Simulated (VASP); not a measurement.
# MnNF3 (Pm-3m) in VASP: single point with PBEsol

Aim: the single point of MnNF3 with PBEsol.

All numbers are computed with VASP 6.6.1; they aren't measurements. Logs are shortened: lines on timing, memory, paths and dates and some standing lists are left out, and cuts for length are marked.

## (1) The cell of the first run

Symmetry: Pm-3m, No. 221, cubic system. The conventional cell has a = 3.907 Å, b = 3.907 Å, c = 3.907 Å, α = 90.00°, β = 90.00°, γ = 90.00°. Mn (site symmetry m-3m) has 6 F at 1.95 Å within 2.6 Å. N (site symmetry m-3m) has 12 F at 2.76 Å and 8 Mn at 3.38 Å within 3.6 Å. F (site symmetry 4/mmm) has 2 Mn at 1.95 Å within 2.6 Å.

## (2) Single point, PBEsol, collinear spin, ferrimagnetic start (11.92 Å³/atom)

INCAR reads:

```
SYSTEM = MnNF3
PREC = Accurate
ENCUT = 520
EDIFF = 1E-6
ISMEAR = 0
SIGMA = 0.15
LREAL = .FALSE.
LASPH = .TRUE.
NELM = 150
ALGO = Normal
ISIF = 2
LWAVE = .FALSE.
LCHARG = .FALSE.
ISPIN = 2
MAGMOM = 3.64 -2.87 0 0 0
LORBIT = 11
LMAXMIX = 4
GGA = PS
NBANDS = 32
```

KPOINTS reads:

```
regular mesh
0
G
  12 12 12
  0 0 0
```

POSCAR reads:

```
MnNF3
1.0
    3.9065599792      0.0000000000      0.0000000000
    0.0000000000      3.9065599792      0.0000000000
    0.0000000000      0.0000000000      3.9065599792
Mn N F
1 1 3
Direct
    0.5000000000      0.5000000000      0.5000000000
    0.0000000000      0.0000000000      0.0000000000
    0.5000000000      0.5000000000      0.0000000000
    0.5000000000      0.0000000000      0.5000000000
    0.0000000000      0.5000000000      0.5000000000
```

Potentials or basis: VASP PAW PBE potentials, release 64 (Mn_pv, N, F).

Command:

```
> cat potpaw_PBE.64/Mn_pv/POTCAR potpaw_PBE.64/N/POTCAR potpaw_PBE.64/F/POTCAR > POTCAR
> mpirun -np 1 vasp_std > vasp.out
```

OUTCAR:

```text
SYSTEM = MnNF3
   PREC = Accurate
   ENCUT = 520
   EDIFF = 1E-6
   ISMEAR = 0
   LREAL = .FALSE.
   LASPH = .TRUE.
   NELM = 150
   ISIF = 2
   ISPIN = 2
   LORBIT = 11
   GGA = PS

 ion  position               nearest neighbor table
   1  0.500  0.500  0.500-   3 1.95   4 1.95   5 1.95   3 1.95   4 1.95   5 1.95
   2  0.000  0.000  0.000-
   3  0.500  0.500  0.000-   1 1.95   1 1.95
   4  0.500  0.000  0.500-   1 1.95   1 1.95
   5  0.000  0.500  0.500-   1 1.95   1 1.95

  LATTYP: Found a simple cubic cell.
 ALAT       =     3.9065599792

  Lattice vectors:

 A1 = (   3.9065599792,   0.0000000000,   0.0000000000)
 A2 = (   0.0000000000,   3.9065599792,   0.0000000000)
 A3 = (   0.0000000000,   0.0000000000,   3.9065599792)

Analysis of symmetry for initial positions (statically):
=====================================================================
 Subroutine PRICEL returns:
 Original cell was already a primitive cell.

 Routine SETGRP: Setting up the symmetry group for a
 simple cubic supercell.

 Subroutine GETGRP returns: Found 48 space group operations
 (whereof 48 operations were pure point group operations)
 out of a pool of 48 trial point group operations.

The static configuration has the point symmetry O_h .

Analysis of symmetry for dynamics (positions and initial velocities):
=====================================================================
 Subroutine PRICEL returns:
 Original cell was already a primitive cell.

 Routine SETGRP: Setting up the symmetry group for a
 simple cubic supercell.

 Subroutine GETGRP returns: Found 48 space group operations
 (whereof 48 operations were pure point group operations)
 out of a pool of 48 trial point group operations.

The dynamic configuration has the point symmetry O_h .

Analysis of structural, dynamic, and magnetic symmetry:
=====================================================================
 Subroutine PRICEL returns:
 Original cell was already a primitive cell.

 Routine SETGRP: Setting up the symmetry group for a
 simple cubic supercell.

 Subroutine GETGRP returns: Found 48 space group operations
 (whereof 48 operations were pure point group operations)
 out of a pool of 48 trial point group operations.

The overall configuration has the point symmetry O_h .

 Subroutine INISYM returns: Found 48 space group operations
 (whereof 48 operations are pure point group operations),
 and found     1 'primitive' translations

----------------------------------------------------------------------------------------

                                     Primitive cell

  volume of cell :      59.6188

  direct lattice vectors                    reciprocal lattice vectors
     3.906559979  0.000000000  0.000000000     0.255979687  0.000000000  0.000000000
     0.000000000  3.906559979  0.000000000     0.000000000  0.255979687  0.000000000
     0.000000000  0.000000000  3.906559979     0.000000000  0.000000000  0.255979687

  length of vectors
     3.906559979  3.906559979  3.906559979     0.255979687  0.255979687  0.255979687

  position of ions in fractional coordinates (direct lattice)
     0.500000000  0.500000000  0.500000000
     0.000000000  0.000000000  0.000000000
     0.500000000  0.500000000  0.000000000
     0.500000000  0.000000000  0.500000000
     0.000000000  0.500000000  0.500000000

  ion indices of the primitive-cell ions
   primitive index   ion index
                 1           1
                 2           2
                 3           3
                 4           4
                 5           5

----------------------------------------------------------------------------------------

 KPOINTS: regular mesh

Automatic generation of k-mesh.
 Grid dimensions read from file:
 generate k-points for:   12   12   12

 Generating k-lattice:

  Cartesian coordinates                     Fractional coordinates (reciprocal lattice)
     0.021331641  0.000000000  0.000000000     0.083333333  0.000000000  0.000000000
     0.000000000  0.021331641  0.000000000     0.000000000  0.083333333  0.000000000
     0.000000000  0.000000000  0.021331641     0.000000000  0.000000000  0.083333333

  Length of vectors
     0.021331641  0.021331641  0.021331641

  Shift w.r.t. Gamma in fractional coordinates (k-lattice)
     0.000000000  0.000000000  0.000000000

 Subroutine IBZKPT returns following result:
 ===========================================

 Found     84 irreducible k-points:

 Following reciprocal coordinates:
            Coordinates               Weight
  0.000000  0.000000  0.000000      1.000000
  0.083333  0.000000  0.000000      6.000000
  0.166667  0.000000  0.000000      6.000000
  0.250000  0.000000  0.000000      6.000000
  0.333333  0.000000  0.000000      6.000000
  0.416667  0.000000  0.000000      6.000000
[... 16 lines left out ...]
  0.333333  0.333333  0.000000     12.000000
  0.416667  0.333333  0.000000     24.000000
 [... further k-points ...]
   k-points           NKPTS =     84   k-points in BZ     NKDIM =     84   number of bands    NBANDS=     32
   number of dos      NEDOS =    301   number of ions     NIONS =      5
   total plane-waves  NPLWV =  27000
   dimension x,y,z NGX =    30 NGY =   30 NGZ =   30
   dimension x,y,z NGXF=    60 NGYF=   60 NGZF=   60
   ions per type =               1   1   3
   NGX,Y,Z   is equivalent  to a cutoff of  12.77, 12.77, 12.77 a.u.
   NGXF,Y,Z  is equivalent  to a cutoff of  25.53, 25.53, 25.53 a.u.
 SYSTEM =  MnNF3
   PREC   = accura    normal or accurate (medium, high low for compatibility)
   ISTART =      0    job   : 0-new  1-cont  2-samecut
   ICHARG =      2    charge: 1-file 2-atom 10-const
   ISPIN  =      2    spin polarized calculation?
   LNONCOLLINEAR =      F non collinear calculations
   LSORBIT =      F    spin-orbit coupling
   LASPH  =      T    aspherical Exc in radial PAW
   ENCUT  =  520.0 eV  38.22 Ry    6.18 a.u.   7.26  7.26  7.26*2*pi/ulx,y,z
   NELM   =    150;   NELMIN=  2; NELMDL= -5     # of ELM steps
   EDIFF  = 0.1E-05   stopping-criterion for ELM
   LREAL  =      F    real-space projection
   EDIFFG = 0.1E-04   stopping-criterion for IOM
   NSW    =      0    number of steps for IOM
   IBRION =     -1    ionic relax: 0-MD 1-quasi-New 2-CG
   NFREE  =      0    steps in history (QN), initial steepest desc. (CG)
   ISIF   =      2    stress and relaxation
   ISYM   =      2    0-nonsym 1-usesym 2-fastsym
   POTIM  = 0.5000    time-step for ionic-motion
   TEBEG  =    0.0;   TEEND  =   0.0 temperature during run
   PSTRESS=    0.0 pullay stress
   NELECT =      39.0000    total number of electrons
   NUPDOWN=      -1.0000    fix difference up-down
   EMIN   =  10.00;   EMAX   =-10.00  energy-range for DOS
   EFERMI =   0.00;   METHOD = LEGACY
   ISMEAR =     0;   SIGMA  =   0.15  broadening in eV -4-tet -1-fermi 0-gaus
   EFERMI_NEDOS =   21; number of points for ismear=-14 and -15
   IALGO  =     38    algorithm
   IMIX   =      4    mixing-type and parameters
     AMIX     =   0.40;   BMIX     =  1.00
     AMIX_MAG =   1.60;   BMIX_MAG =  1.00
  volume/ion in A,a.u.               =      11.92        80.47
  Fermi-wavevector in a.u.,A,eV,Ry     =   1.421135  2.685555 27.478645  2.019623
  Thomas-Fermi vector in A             =   2.541976
   LORBIT       =     11    0 simple, 1 ext, 2 COOP (PROOUT), +10 PAW based schemes
   GGA     = PS    functional components
   LHFCALC =     F    Hartree Fock is set to
   AEXX    =    0.0000 exact exchange contribution
   IVDW    =     0    specifies the selected vdW correction
   LEPSILON=     F    determine dielectric tensor
   LRPA    =     F    only Hartree local field effects (RPA)
 spin polarized calculation
 Gauss-broadening in eV      SIGMA  =   0.15
  energy-cutoff  :      520.00
  volume of cell :       59.62
 maximum number of plane-waves:      1640
 NGX is ok and might be reduce to    30
   NGX = 15   NGY = 15   NGZ = 15

 number of electron      38.9999964 magnetization       4.1088811

 Free energy of the ion-electron system (eV)
  ---------------------------------------------------
  ext. energy  EPLUGINS =         0.00000000
  ---------------------------------------------------
  free energy    TOTEN  =       -25.71764883 eV

  energy without entropy =      -25.58535696  energy(sigma->0) =      -25.65150289

 E-fermi :   1.2236     XC(G=0): -10.3540

 val. band max:        1.2232840671   @ k =   0.5000   0.2500   0.0000
 cond. band min:       1.2250901377   @ k =   0.4167   0.4167   0.0833
 fundamental gap:      0.0018060707
 Fermi energy:         1.2236140860

 spin component 1

 k-point     1 :       0.0000    0.0000    0.0000
  band No.  band energies     occupation
      1     -49.4805      1.00000
      2     -49.4805      1.00000
      3     -49.4805      1.00000
      4     -22.4256      1.00000
      5     -21.7409      1.00000
      6     -21.7409      1.00000
[... 23 lines left out ...]
     30      16.4549      0.00000
     31      16.4549      0.00000

 k-point     2 :       0.0833    0.0000    0.0000
  band No.  band energies     occupation
      1     -49.4809      1.00000
      2     -49.4804      1.00000
      3     -49.4804      1.00000
      4     -22.4112      1.00000
      5     -21.7423      1.00000
      6     -21.7410      1.00000
[... 23 lines left out ...]
     30      16.3176      0.00000
     31      16.6047      0.00000

 k-point     3 :       0.1667    0.0000    0.0000
  band No.  band energies     occupation
      1     -49.4820      1.00000
      2     -49.4804      1.00000
      3     -49.4804      1.00000
      4     -22.3709      1.00000
      5     -21.7463      1.00000
      6     -21.7401      1.00000
[... 703 lines left out ...]
     30      16.5451      0.00000
     31      17.3858      0.00000

 k-point    24 :       0.4167    0.3333    0.0000
  band No.  band energies     occupation
      1     -49.4860      1.00000
      2     -49.4849      1.00000
      3     -49.4801      1.00000
      4     -22.0394      1.00000
      5     -21.7598      1.00000
      6     -21.7476      1.00000
[... 23 lines left out ...]
     30      16.9269      0.00000
     31      17.5212      0.00000

 [... further k-points ...]

 spin component 2

 k-point     1 :       0.0000    0.0000    0.0000
  band No.  band energies     occupation
      1     -45.2537      1.00000
      2     -45.2537      1.00000
      3     -45.2537      1.00000
      4     -22.2975      1.00000
      5     -21.6196      1.00000
      6     -21.6196      1.00000
[... 23 lines left out ...]
     30      17.0303      0.00000
     31      17.0303      0.00000

 k-point     2 :       0.0833    0.0000    0.0000
  band No.  band energies     occupation
      1     -45.2543      1.00000
      2     -45.2536      1.00000
      3     -45.2536      1.00000
      4     -22.2832      1.00000
      5     -21.6211      1.00000
      6     -21.6197      1.00000
[... 23 lines left out ...]
     30      16.9008      0.00000
     31      17.2107      0.00000

 k-point     3 :       0.1667    0.0000    0.0000
  band No.  band energies     occupation
      1     -45.2562      1.00000
      2     -45.2536      1.00000
      3     -45.2536      1.00000
      4     -22.2433      1.00000
      5     -21.6255      1.00000
      6     -21.6188      1.00000
[... 703 lines left out ...]
     30      17.1159      0.00000
     31      17.8191      0.00000

 k-point    24 :       0.4167    0.3333    0.0000
  band No.  band energies     occupation
      1     -45.2629      1.00000
      2     -45.2610      1.00000
      3     -45.2532      1.00000
      4     -21.9150      1.00000
      5     -21.6405      1.00000
      6     -21.6276      1.00000
[... 23 lines left out ...]
     30      17.4158      0.00000
     31      17.9485      0.00000

 [... further k-points ...]

 [bands above 31 left out]

------------------------ aborting loop because EDIFF is reached ----------------------------------------

  FORCE on cell =-STRESS in cart. coord.  units (eV):
  Direction    XX          YY          ZZ          XY          YZ          ZX
  --------------------------------------------------------------------------------------
  -------------------------------------------------------------------------------------
  Total       -1.4261835     -1.4261835     -1.4261835      0.0000000      0.0000000     -0.0000000
  in kB      -38.3267952    -38.3267952    -38.3267952      0.0000000      0.0000000     -0.0000000
  external PRESSURE =     -38.3267952 kB  Pullay stress =       0.0000000 kB

 VOLUME and BASIS-vectors are now :
 -----------------------------------------------------------------------------
  energy-cutoff  :      520.00
  volume of cell :       59.62
      direct lattice vectors                 reciprocal lattice vectors
     3.906559979  0.000000000  0.000000000     0.255979687  0.000000000  0.000000000
     0.000000000  3.906559979  0.000000000     0.000000000  0.255979687  0.000000000
     0.000000000  0.000000000  3.906559979     0.000000000  0.000000000  0.255979687

 POSITION                                       TOTAL-FORCE (eV/Angst)
 -----------------------------------------------------------------------------------
      1.95328      1.95328      1.95328         0.000000      0.000000      0.000000
      0.00000      0.00000      0.00000         0.000000      0.000000      0.000000
      1.95328      1.95328      0.00000         0.000000      0.000000      0.000000
      1.95328      0.00000      1.95328         0.000000      0.000000      0.000000
      0.00000      1.95328      1.95328         0.000000      0.000000      0.000000
 -----------------------------------------------------------------------------------
    total drift:                                0.000000      0.000000     -0.000000

  FREE ENERGIE OF THE ION-ELECTRON SYSTEM (eV)
  ---------------------------------------------------
  free  energy   TOTEN  =       -25.7176488283 eV

  energy  without entropy=      -25.5853569597  energy(sigma->0) =      -25.65150289

 total charge

# of ion       s       p       d       tot
------------------------------------------
    1        0.236   6.266   4.788  11.290
    2        1.383   1.835   0.000   3.219
    3        1.741   4.313   0.000   6.054
    4        1.741   4.313   0.000   6.054
    5        1.741   4.313   0.000   6.054
--------------------------------------------------
tot          6.843  21.040   4.788  32.672

 magnetization (x)

# of ion       s       p       d       tot
------------------------------------------
    1        0.020   0.026   3.793   3.839
    2       -0.000   0.005   0.000   0.005
    3        0.006   0.035   0.000   0.041
    4        0.006   0.035   0.000   0.041
    5        0.006   0.035   0.000   0.041
--------------------------------------------------
tot          0.039   0.135   3.793   3.967
```

Run time: 9.5 min. Hardware: 1 thread of Intel Xeon Platinum 8375C at 2.90GHz (Ice Lake), shared host; peak memory 0.36 GiB.

Results:

```yaml
Free_energy: -25.7176 eV
Pressure: -3.8 GPa
Net_moment: 4.11 μB per cell
Site_moments: Mn +3.84; N +0.01; F +0.04 μB
Valence_electrons_inside_the_program's_atomic_spheres: Mn 11.29; N 3.22; F 6.05
```

Caveat: the cell stands under tension; the PAW data sets were made with another functional, which shifts forces and pressure a little; a cell with one magnetic atom can't hold antiferromagnetic order, which such compounds often take; semilocal functionals often make such compounds metallic where correlation or magnetic order opens a gap, which also shifts bond lengths. With open d or f shells a metallic result of PBEsol can be an artefact of self-interaction; +U or a hybrid may open a gap.
